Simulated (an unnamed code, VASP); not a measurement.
## CaF2 in two plane-wave programs

One calculation is typed for both programs; each brings its own data sets and cutoff. How far apart do they land? The cell is a member of a volume series, scaled by 1.015 from a relaxed one, so a pressure remains.

Main program and level: unnamed code; plane waves, with VASP 6.6.1 beside it; single point at LDA and single point at r2SCAN.

**1. The starting structure**

Symmetry: Fm-3m, No. 225, cubic system. Conventional cell: a = 5.363 Å, b = 5.363 Å, c = 5.363 Å, α = 90.00°, β = 90.00°, γ = 90.00°. Nearest to Ca lie 8 F at 2.32 Å. Nearest to F lie 4 Ca at 2.32 Å. Farther neighbours and most contacts between anions are not listed.

Structure file:

```xyz
3
Lattice="0.0000 2.6816 2.6816 2.6816 0.0000 2.6816 2.6816 2.6816 0.0000" Properties=species:S:1:pos:R:3 pbc="T T T"
Ca    2.6816    2.6816    2.6816
F     4.0225    4.0225    4.0225
F     1.3408    1.3408    1.3408
```

**2. VASP: single point, LDA**

With cell and atoms fixed, the geometry can't cause a difference; cores, projectors, grids and the points listed under the comparison can.

Lines of VASP's logs that name or quote its potential files are left out.

The input asks for a relaxation, which ended at its first step since no free force or stress exceeded the threshold; so it serves as a single point.

The input, INCAR:

```
SYSTEM = CaF2
PREC = Accurate
ENCUT = 560
EDIFF = 1E-06
NELM = 100
ISMEAR = 0
SIGMA = 0.03
LREAL = .FALSE.
ALGO = Normal
GGA = CA
NBANDS = 18
LORBIT = 11
LWAVE = .FALSE.
LCHARG = .FALSE.
KPAR = 4
IBRION = 2
NSW = 30
ISIF = 4
EDIFFG = -0.01
```

The input, POSCAR:

```
CaF2
1.0
    0.0000000000      2.6816392707      2.6816392707
    2.6816392707      0.0000000000      2.6816392707
    2.6816392707      2.6816392707      0.0000000000
Ca F
1 2
Direct
    0.5000000000      0.5000000000      0.5000000000
    0.7500000000      0.7500000000      0.7500000000
    0.2500000000      0.2500000000      0.2500000000
```

The input, KPOINTS:

```
Automatic mesh
0
Gamma
8 8 8
0 0 0
```

The projector-augmented-wave data sets are Ca_sv and F (LDA family, release 64).

On the command line:

```bash
$ mpirun -np 4 vasp_std
```

Numbers of over 12 decimals in the logs are rounded to 6 here.

The log of the run:

```text
[banner, memory and clock lines left out]
running    4 mpi-ranks, on    1 nodes
 distrk:  each k-point on    1 cores,    4 groups
 distr:  one band on    1 cores,    1 groups

 POSCAR found type information on POSCAR CaF
 POSCAR found :  2 types and       3 ions
 LDA part: xc-table for (Slater(with rela. corr.)+CA(PZ))
 , standard interpolation
 POSCAR, INCAR and KPOINTS ok, starting setup
 FFT: planning ... GRIDC
 FFT: planning ... GRID_SOFT
 FFT: planning ... GRID
 WAVECAR not read
 entering main loop
       N       E                     dE             d eps       ncg     rms          rms(c)
DAV:   1     0.234167507181E+03    0.23417E+03   -0.14400E+04  1044   0.143E+03
DAV:   2    -0.772437252931E+01   -0.24189E+03   -0.23610E+03  1308   0.388E+02
DAV:   3    -0.199931682169E+02   -0.12269E+02   -0.12239E+02  1456   0.894E+01
DAV:   4    -0.202815436296E+02   -0.28838E+00   -0.28808E+00  1572   0.896E+00
DAV:   5    -0.202853491467E+02   -0.38055E-02   -0.38052E-02  1304   0.826E-01    0.770E+00
DAV:   6    -0.190688202947E+02    0.12165E+01   -0.53696E+00  1066   0.164E+01    0.305E+00
DAV:   7    -0.190269978463E+02    0.41822E-01   -0.15825E-01  1234   0.374E+00    0.166E+00
DAV:   8    -0.190068176419E+02    0.20180E-01   -0.30866E-02  1294   0.196E+00    0.167E-01
DAV:   9    -0.190072897896E+02   -0.47215E-03   -0.42434E-03  1474   0.492E-01    0.113E-01
DAV:  10    -0.190074396168E+02   -0.14983E-03   -0.36110E-04  1172   0.165E-01    0.201E-02
DAV:  11    -0.190074445721E+02   -0.49552E-05   -0.22221E-05  1214   0.498E-02    0.908E-03
DAV:  12    -0.190074440421E+02    0.52998E-06   -0.76153E-06  1624   0.259E-02
   1 F= -.19007444E+02 E0= -.19007444E+02  d E =-.190074E+02
 curvature:   0.00 expect dE= 0.000E+00 dE for cont linesearch  0.000E+00
 trial: gam= 0.00000 g(F)=  0.516E-47 g(S)=  0.196E-33 ort = 0.000E+00 (trialstep = 0.100E+01)
 search vector abs. value=  0.100E-09
 reached required accuracy - stopping structural energy minimisation
```

OUTCAR, selected parts (step 2):

```text
ion  position               nearest neighbor table
   1  0.500  0.500  0.500-   3 2.32   3 2.32   3 2.32   2 2.32   3 2.32   2 2.32   2 2.32   2 2.32

  LATTYP: Found a face centered cubic cell.
 ALAT       =     5.3632785414

 Subroutine GETGRP returns: Found 48 space group operations
 (whereof 48 operations were pure point group operations)

The static configuration has the point symmetry O_h .

 Found     29 irreducible k-points:

   k-points           NKPTS =     29   k-points in BZ     NKDIM =     29   number of bands    NBANDS=     18

   dimension x,y,z NGX =    30 NGY =   30 NGZ =   30
   dimension x,y,z NGXF=    60 NGYF=   60 NGZF=   60

   ENCUT  =  560.0 eV  41.16 Ry    6.42 a.u.   7.32  7.32  7.32*2*pi/ulx,y,z

   NELECT =      24.0000    total number of electrons

 k-points in reciprocal lattice and weights: Automatic mesh
   0.00000000  0.00000000  0.00000000       0.002
   0.12500000  0.00000000  0.00000000       0.016
   0.25000000  0.00000000  0.00000000       0.016
   0.37500000  0.00000000  0.00000000       0.016
   0.50000000  0.00000000  0.00000000       0.008
   0.12500000  0.12500000  0.00000000       0.012
   0.25000000  0.12500000  0.00000000       0.047
   0.37500000  0.12500000  0.00000000       0.047
   0.50000000  0.12500000  0.00000000       0.047
[...]
-0.37500000  0.50000000  0.12500000       0.023
  -0.25000000  0.50000000  0.25000000       0.012

 average (electrostatic) potential at core
       1 -45.1231       2 -76.5769       3 -76.5769

 E-fermi :  -0.8933

 k-point     1 :       0.0000    0.0000    0.0000
  band No.  band energies     occupation
    ...
      8      -3.4064      2.00000
      9      -3.4064      2.00000
     10      -1.3220      2.00000
     11      -1.3220      2.00000
     12      -1.3220      2.00000
     13       6.1752      0.00000
     14       8.1791      0.00000
     15       8.1791      0.00000
     16      10.5776      0.00000
     17      10.5776      0.00000
    ...

 k-point     2 :       0.1250    0.0000    0.0000
  band No.  band energies     occupation
    ...
      8      -3.3266      2.00000
      9      -3.2546      2.00000
     10      -1.5241      2.00000
     11      -1.4018      2.00000
     12      -1.4018      2.00000
     13       6.5909      0.00000
     14       8.2188      0.00000
     15       8.2188      0.00000
     16      10.4101      0.00000
     17      10.5298      0.00000
    ...

 k-point     3 :       0.2500    0.0000    0.0000
  band No.  band energies     occupation
    ...
      8      -3.1204      2.00000
      9      -2.8976      2.00000
     10      -1.9435      2.00000
     11      -1.6010      2.00000
     12      -1.6010      2.00000
     13       7.5144      0.00000
     14       8.3116      0.00000
     15       8.3116      0.00000
     16      10.1325      0.00000
     17      10.4150      0.00000
    ...

  Total       -0.3583335     -0.3583335     -0.3583335      0.0000000     -0.0000000      0.0000000
  in kB      -14.8856215    -14.8856215    -14.8856215      0.0000000     -0.0000000      0.0000000
  external PRESSURE =     -14.8856215 kB  Pullay stress =       0.0000000 kB

  energy-cutoff  :      560.00
  volume of cell :       38.57
      direct lattice vectors                 reciprocal lattice vectors
     0.000000000  2.681639271  2.681639271    -0.186453117  0.186453117  0.186453117
     2.681639271  0.000000000  2.681639271     0.186453117 -0.186453117  0.186453117
     2.681639271  2.681639271  0.000000000     0.186453117  0.186453117 -0.186453117

 POSITION                                       TOTAL-FORCE (eV/Angst)
 -----------------------------------------------------------------------------------
      2.68164      2.68164      2.68164        -0.000000     -0.000000     -0.000000
      4.02246      4.02246      4.02246        -0.000000     -0.000000      0.000000
      1.34082      1.34082      1.34082         0.000000      0.000000      0.000000
 -----------------------------------------------------------------------------------
    total drift:                                0.000000     -0.000000      0.000000

  FREE ENERGIE OF THE ION-ELECTRON SYSTEM (eV)
  ---------------------------------------------------
  free  energy   TOTEN  =       -19.0074440421 eV

  energy  without entropy=      -19.0074440421  energy(sigma->0) =      -19.00744404

 reached required accuracy - stopping structural energy minimisation

 total charge
# of ion       s       p       d       tot
------------------------------------------
    1        2.025   5.870   0.251   8.146
    2        1.722   4.373   0.000   6.096
    3        1.722   4.373   0.000   6.096
--------------------------------------------------
tot          5.469  14.617   0.251  20.337

[... 3 further parts left out ...]
```

CONTCAR:

```
CaF2
   1.00000000000000
     0.0000000000000000    2.6816392706999999    2.6816392706999999
     2.6816392706999999    0.0000000000000000    2.6816392706999999
     2.6816392706999999    2.6816392706999999    0.0000000000000000
  Ca              F
     1     2
Direct
     0.5000000000000000    0.5000000000000000    0.5000000000000000
     0.7500000000000000    0.7500000000000000    0.7500000000000000
     0.2500000000000000    0.2500000000000000    0.2500000000000000
```

**3. The unnamed code: single point, LDA**

The unnamed code runs on its default PAW (the set named soft_2) files.

The same cell, functional (in two slightly different forms), mesh and smearing now go to the unnamed code, which takes its cutoff from its data sets.

The input, input.yaml:

```yaml
crystal:
  lattice:
    - [0.0, 2.68163927, 2.68163927]
    - [2.68163927, 0.0, 2.68163927]
    - [2.68163927, 2.68163927, 0.0]
  atoms:
    - { symbol: Ca, position: [0.5, 0.5, 0.5] }
    - { symbol: F, position: [0.75, 0.75, 0.75] }
    - { symbol: F, position: [0.25, 0.25, 0.25] }
hamiltonian:
  xc: lda
  pseudopotentials: { kind: paw }
kpoints:
  mp_grid: { grid: [8, 8, 8] }
scf:
  occupations: { method: gaussian, width: 0.03 }
  n_extra_bands: 4
output:
  forces: true
  stress: true
  eigenvalues: true
```

On the command line:

```bash
$ dft run input.yaml --threads 2 --pin off --max-ram 4608MiB --backend cpu --events-out ev --progress --plain --runs-dir out
```

The log of the run:

```text
scf.n_extra_bands = 4 over 12 filled bands (N_el = 24.0): the run solves 16 bands
Engine: dft, aarch64-unknown-linux-gnu
Pseudopotentials: kind: paw
Pseudopotential: Ca, paw, valence charge 10, recommended cutoff 420 eV (normal), Ca.paw
Pseudopotential: F, paw, valence charge 7, recommended cutoff 420 eV (normal), F.paw
Functional definition: SPW92
  exchange = slater_x
  correlation = pw_c
Crystal: 3 atoms, lattice volume = 38.568 Å³
Basis set: ecut = 420 eV, 749 PW (Γ)
Bands: 16, of which v1, the nominal top of the filled ones, is band 12 counted from 1 (11 counted from 0)
Symmetry: 48 space group operations
Space group: Fm-3m (ITA 225), of the structure as read, at distance tolerance 3.4e-5 Å
k-points: 29 of 512
Non-local potential: Ca, projectors of the file, l = 0: 3, l = 1: 2, l = 2: 2
Non-local potential: F, projectors of the file, l = 0: 2, l = 1: 2, l = 2: 1
PAW form: soft (Blöchl's): semilocal exchange-correlation on the pseudo side does not see the compensation charge
PAW frozen core: Ca, regenerated for the run's functional, and the local potential with it (the file was generated under x = pbe(κ = 0.804, μ = 0.219515), c = pbe(β = 0.066725))
PAW frozen core: F, regenerated for the run's functional, and the local potential with it (the file was generated under x = pbe(κ = 0.804, μ = 0.219515), c = pbe(β = 0.066725))
PAW one-centre angular grid: Ca, 110 points (default); XC on 64 Gauss nodes
PAW one-centre angular grid: F, 110 points (default); XC on 64 Gauss nodes
Initial density: superposition of atomic densities (neutral atoms: chi_scale 0, normalization atom), corrected by the library's trained network
Initial wavefunctions: pseudopotential atomic-orbital guess
Functional: x = slater, c = lda
SCF iter   1: F=—  HF=-3366.683901 eV  |F-HF|=—  |Δ(HF+E_count)|=         —  Δρ=1.96e-2  dr2=1.05e-1  ethr=1.77e-3  ⟨swp⟩=6.6  Hψ=2839  notcnv=0
preconditioner: auto → none  [insulator: Δε(μ)=6.975 eV  Ē_g=18.271 eV  σ=0.030 eV  W_gap=1.00  n_scr=14 (ndim 8)  ℏωp=28.0 eV  f_vac=0.109  D(μ)=0.00/eV (n_scr^D=0)  ε∞_Penn≈3.4]
SCF iter   2: F=—  HF=-3366.657402 eV  |F-HF|=—  |Δ(HF+E_count)|=   2.65e-2  Δρ=1.04e-2  dr2=1.97e-2  ethr=4.38e-4  ⟨swp⟩=2.0  Hψ=1101  notcnv=0
SCF iter   3: F=—  HF=-3366.651075 eV  |F-HF|=—  |Δ(HF+E_count)|=   6.33e-3  Δρ=2.01e-3  dr2=7.95e-4  ethr=8.19e-5  ⟨swp⟩=2.0  Hψ=787  notcnv=0
SCF iter   4: F=—  HF=-3366.650830 eV  |F-HF|=—  |Δ(HF+E_count)|=   2.45e-4  Δρ=4.76e-4  dr2=2.37e-5  ethr=3.31e-6  ⟨swp⟩=2.1  Hψ=777  notcnv=0
SCF iter   5: F=—  HF=-3366.650821 eV  |F-HF|=—  |Δ(HF+E_count)|=   9.17e-6  Δρ=3.29e-5  dr2=1.62e-7  ethr=9.87e-8  ⟨swp⟩=2.1  Hψ=654  notcnv=0
SCF iter   6: F=-3366.650821 eV  HF=-3366.650821 eV  |F-HF|=3.26e-9  |Δ(HF+E_count)|=   8.41e-9  Δρ=3.79e-6  dr2=3.78e-9  ethr=4.17e-10  ⟨swp⟩=5.0  Hψ=2085  notcnv=0
SCF 1 converged in 6 iterations: F = -3366.650821 eV  dr2 = 3.78e-9
  greatest PAW one-centre occupation: 0.996 electrons in one spin orbital (limit 2), on the Ca atom at site 0 (counted from 0), in its partial waves of l = 0
SCF converged after 6 iterations
Free energy (F): -3366.650821 eV
Harris-Foulkes:  -3366.650821 eV  (|F-HF|=3.26e-9)
Internal energy: -3366.650821 eV  (E = F + TS)
E sigma→0 (E₀):  -3366.650821 eV
Fermi energy:    7.062393 eV
--- Per-component energies (eV) ---
  E_band       = -179.354123
  E_kinetic    = 690.979232
  E_local      = -1742.713467  (includes V_loc(G=0)·N_el)
  E_nonlocal   = 218.317122
  E_hartree    = 614.471166
  E_xc         = -293.246506
  E_vxc        = -374.623438  (∫ρ·V_xc dr)
  E_paw        = -1191.516015  (= ΣΔE_a)
  E_vpaw       = -200.257970  (= ΣTr[D̂ρ^β])
  E_aug_tail   = 0.004033  (compensation charges beyond the density's cutoff)
  E_ewald      = -1663.456055
  E_core_change = 0.509669  (= ΣΔE_core)
  E_smearing   = -0.000000  (= −TS)
  E_closure    = -0.000000  (closes the sum)
  Σ components = -3366.650821   (vs F -3366.650821, Δ=0.00e0)
--- Forces (eV/Å), atoms counted from 1 ---
  atom   1  Ca     0.00000000     0.00000000    -0.00000000
  atom   2  F     -0.00000000     0.00000000     0.00000000
  atom   3  F     -0.00000000     0.00000000    -0.00000000
  max |Σ_I F_I| component: 1.62e-17 eV/Å
--- Stress (GPa, compression-positive) ---
       -2.024937      -0.000000      -0.000000
        0.000000      -2.024937       0.000000
        0.000000       0.000000      -2.024937
  P = ⅓ Tr σ = -2.0249 GPa (-20.249 kbar)
--- Band table (eV; the first three rows and the last of 29) ---
  k-point 0: bands = [... 8 lower, 1.0955, 3.1673, 3.1673, 3.1673, 10.6884, 12.6844, 12.6844, 15.0690]
  k-point 1: bands = [... 8 lower, 1.2446, 2.9672, 3.0886, 3.0886, 11.1031, 12.7235, 12.7235, 14.9021]
  k-point 2: bands = [... 8 lower, 1.5980, 2.5493, 2.8895, 2.8895, 12.0247, 12.8152, 12.8152, 14.6269]
  k-point 28: bands = [... 8 lower, 2.3153, 2.3153, 3.1229, 3.3358, 11.8152, 13.3550, 13.6261, 13.6261]
```

Wall time 1.1 s (2 threads of Arm Neoverse N1, shared host); peak memory 0.27 GiB.

The run ends at a pressure of -2.02 GPa.

**4. Side by side**

Known differences besides the PAW data sets themselves: the two LDA forms differ slightly; the cutoff is 420 eV in the unnamed code and 560 eV in VASP; the unnamed code makes its cores anew for this functional, VASP keeps those of its LDA data sets. Total energies have different zeros and are not compared.

The two programs side by side:

```
              quantity  unnamed  VASP  difference
        pressure (GPa)   -2.02  -1.49       -0.54
gap on the k mesh (eV)   7.252  7.227      +0.025
```

The unnamed code's pressure holds a Pulay correction of 0.86 GPa; VASP's holds none.

**5. VASP: single point, r2SCAN**

With cell and atoms fixed, the geometry can't cause a difference; cores, projectors, grids and the points listed under the comparison can. The cell compared in this pair holds 39.90 Å³, against 38.57 Å³ for the pair before.

The input asks for a relaxation, which ended at its first step since no free force or stress exceeded the threshold; so it serves as a single point.

Edit INCAR of step 2 so:

```diff
@@ -9,3 +9,4 @@
 ALGO = Normal
-GGA = CA
+METAGGA = R2SCAN
+LASPH = .TRUE.
 NBANDS = 18
```

The input, POSCAR:

```
CaF2
1.0
    0.0000000000      2.7120469777      2.7120469777
    2.7120469777      0.0000000000      2.7120469777
    2.7120469777      2.7120469777      0.0000000000
Ca F
1 2
Direct
    0.5000000000      0.5000000000      0.5000000000
    0.7500000000      0.7500000000      0.7500000000
    0.2500000000      0.2500000000      0.2500000000
```

KPOINTS is that of step 2.

The projector-augmented-wave data sets are Ca_sv and F (PBE family, release 64).

On the command line:

```bash
$ mpirun -np 4 vasp_std
```

The log of the run:

```text
[banner, memory and clock lines left out]
running    4 mpi-ranks, on    1 nodes
[...]
|                                                                             |
|               ----> ADVICE to this user running VASP <----                  |
|                                                                             |
|     You enforced a specific xc type in the INCAR file but a different       |
|     [... a line on the potential file left out ...]
|     I HOPE YOU KNOW WHAT YOU ARE DOING!                                     |
|                                                                             |

 LDA part: xc-table for (None), standard interpolation
 POSCAR, INCAR and KPOINTS ok, starting setup
[...]
entering main loop
       N       E                     dE             d eps       ncg     rms          rms(c)
DAV:   1     0.223226793310E+03    0.22323E+03   -0.14707E+04  1044   0.148E+03
DAV:   2    -0.198076547207E+02   -0.24303E+03   -0.23686E+03  1258   0.394E+02
DAV:   3    -0.329408507628E+02   -0.13133E+02   -0.13083E+02  1454   0.947E+01
DAV:   4    -0.337607107679E+02   -0.81986E+00   -0.81870E+00  1580   0.131E+01
[...]
DAV:  12    -0.259478809782E+02    0.39665E-04   -0.18431E-04  1280   0.112E-01    0.620E-03
DAV:  13    -0.259478803636E+02    0.61461E-06   -0.14512E-05  1226   0.302E-02    0.446E-03
DAV:  14    -0.259478798225E+02    0.54105E-06   -0.11275E-06   622   0.849E-03
   1 F= -.25947880E+02 E0= -.25947880E+02  d E =-.259479E+02
[...]
reached required accuracy - stopping structural energy minimisation
```

OUTCAR, selected parts (step 5):

```text
  Total        0.3432391      0.3432391      0.3432391     -0.0000000      0.0000000     -0.0000000
  in kB       13.7843312     13.7843312     13.7843312     -0.0000000      0.0000000     -0.0000000
  external PRESSURE =      13.7843312 kB  Pullay stress =       0.0000000 kB

 POSITION                                       TOTAL-FORCE (eV/Angst)
 -----------------------------------------------------------------------------------
      2.71205      2.71205      2.71205         0.000000     -0.000000      0.000000
      4.06807      4.06807      4.06807         0.000000      0.000000      0.000000
      1.35602      1.35602      1.35602        -0.000000     -0.000000     -0.000000
 -----------------------------------------------------------------------------------
    total drift:                                0.000000     -0.000000      0.000000

  FREE ENERGIE OF THE ION-ELECTRON SYSTEM (eV)
  ---------------------------------------------------
  free  energy   TOTEN  =       -25.9478798225 eV

  energy  without entropy=      -25.9478798225  energy(sigma->0) =      -25.94787982

[... 2 parts as in an earlier step ...]

[... 2 further parts left out ...]
[key lines of the parts left out:]
E-fermi :  -1.1592
```

**6. The unnamed code: single point, r2SCAN**

The same cell, functional, mesh and smearing now go to the unnamed code, which takes its cutoff from its data sets.

The cell is a member of a volume series, scaled by 0.985 from a relaxed one, so a pressure remains.

Edit input.yaml of step 3 so:

```diff
@@ -2,5 +2,5 @@
   lattice:
-    - [0.0, 2.68163927, 2.68163927]
-    - [2.68163927, 0.0, 2.68163927]
-    - [2.68163927, 2.68163927, 0.0]
+    - [0.0, 2.71204698, 2.71204698]
+    - [2.71204698, 0.0, 2.71204698]
+    - [2.71204698, 2.71204698, 0.0]
   atoms:
@@ -10,3 +10,3 @@
 hamiltonian:
-  xc: lda
+  xc: r2scan
   pseudopotentials: { kind: paw }
@@ -21 +21,5 @@
   eigenvalues: true
+  write_density: true
+  write_potential: true
+  elf: true
+  volumetric_format: npy
```

On the command line:

```bash
$ dft run input.yaml --threads 2 --pin off --max-ram 4608MiB --backend cpu --events-out ev --progress --plain --runs-dir out
```

The log of the run:

```text
[...]
Crystal: 3 atoms, lattice volume = 39.895 Å³
Basis set: ecut = 500 eV, 965 PW (Γ), exchange–correlation on 120×120×120 points (64 copies of the dense FFT grid, shifted against one another)
Bands: 16, of which v1, the nominal top of the filled ones, is band 12 counted from 1 (11 counted from 0)
Symmetry: 48 space group operations
[...]
k-points: 29 of 512
[...]
P = ⅓ Tr σ = 0.7610 GPa (7.610 kbar)
--- Band table (eV; the first three rows and the last of 29) ---
  k-point 0: bands = [... 8 lower, 0.7865, 2.6856, 2.6856, 2.6856, 11.0300, 13.0234, 13.0234, 15.2822]
  k-point 1: bands = [... 8 lower, 0.9179, 2.5076, 2.6136, 2.6136, 11.4287, 13.0536, 13.0536, 15.1254]
  k-point 2: bands = [... 8 lower, 1.2287, 2.1302, 2.4292, 2.4292, 12.3306, 13.1258, 13.1258, 14.8666]
  k-point 28: bands = [... 8 lower, 1.8854, 1.8854, 2.6724, 2.8516, 12.0981, 13.6097, 13.9400, 13.9400]
[key lines of the parts left out:]
SCF converged after 6 iterations
Free energy (F): -3448.118848 eV
Fermi energy:    6.989124 eV
```

Wall time 3.3 s (2 threads); peak memory 0.4 GiB.

The run ends at a pressure of 0.76 GPa.

(Continued in part 2 of 2.)

[Lines on the potential files, build, host, timing and source positions are cut from VASP's logs without a mark.]

[Logs are printed without paths, hosts, clocks, repeated set-up lines and the standing remarks that a program may print on its own settings, such as how far it seeks lower states.]

[Hosts, paths, dates, database ids (printed as entryN), source tags and the programs' standing remarks are cut or masked in the printed files.]
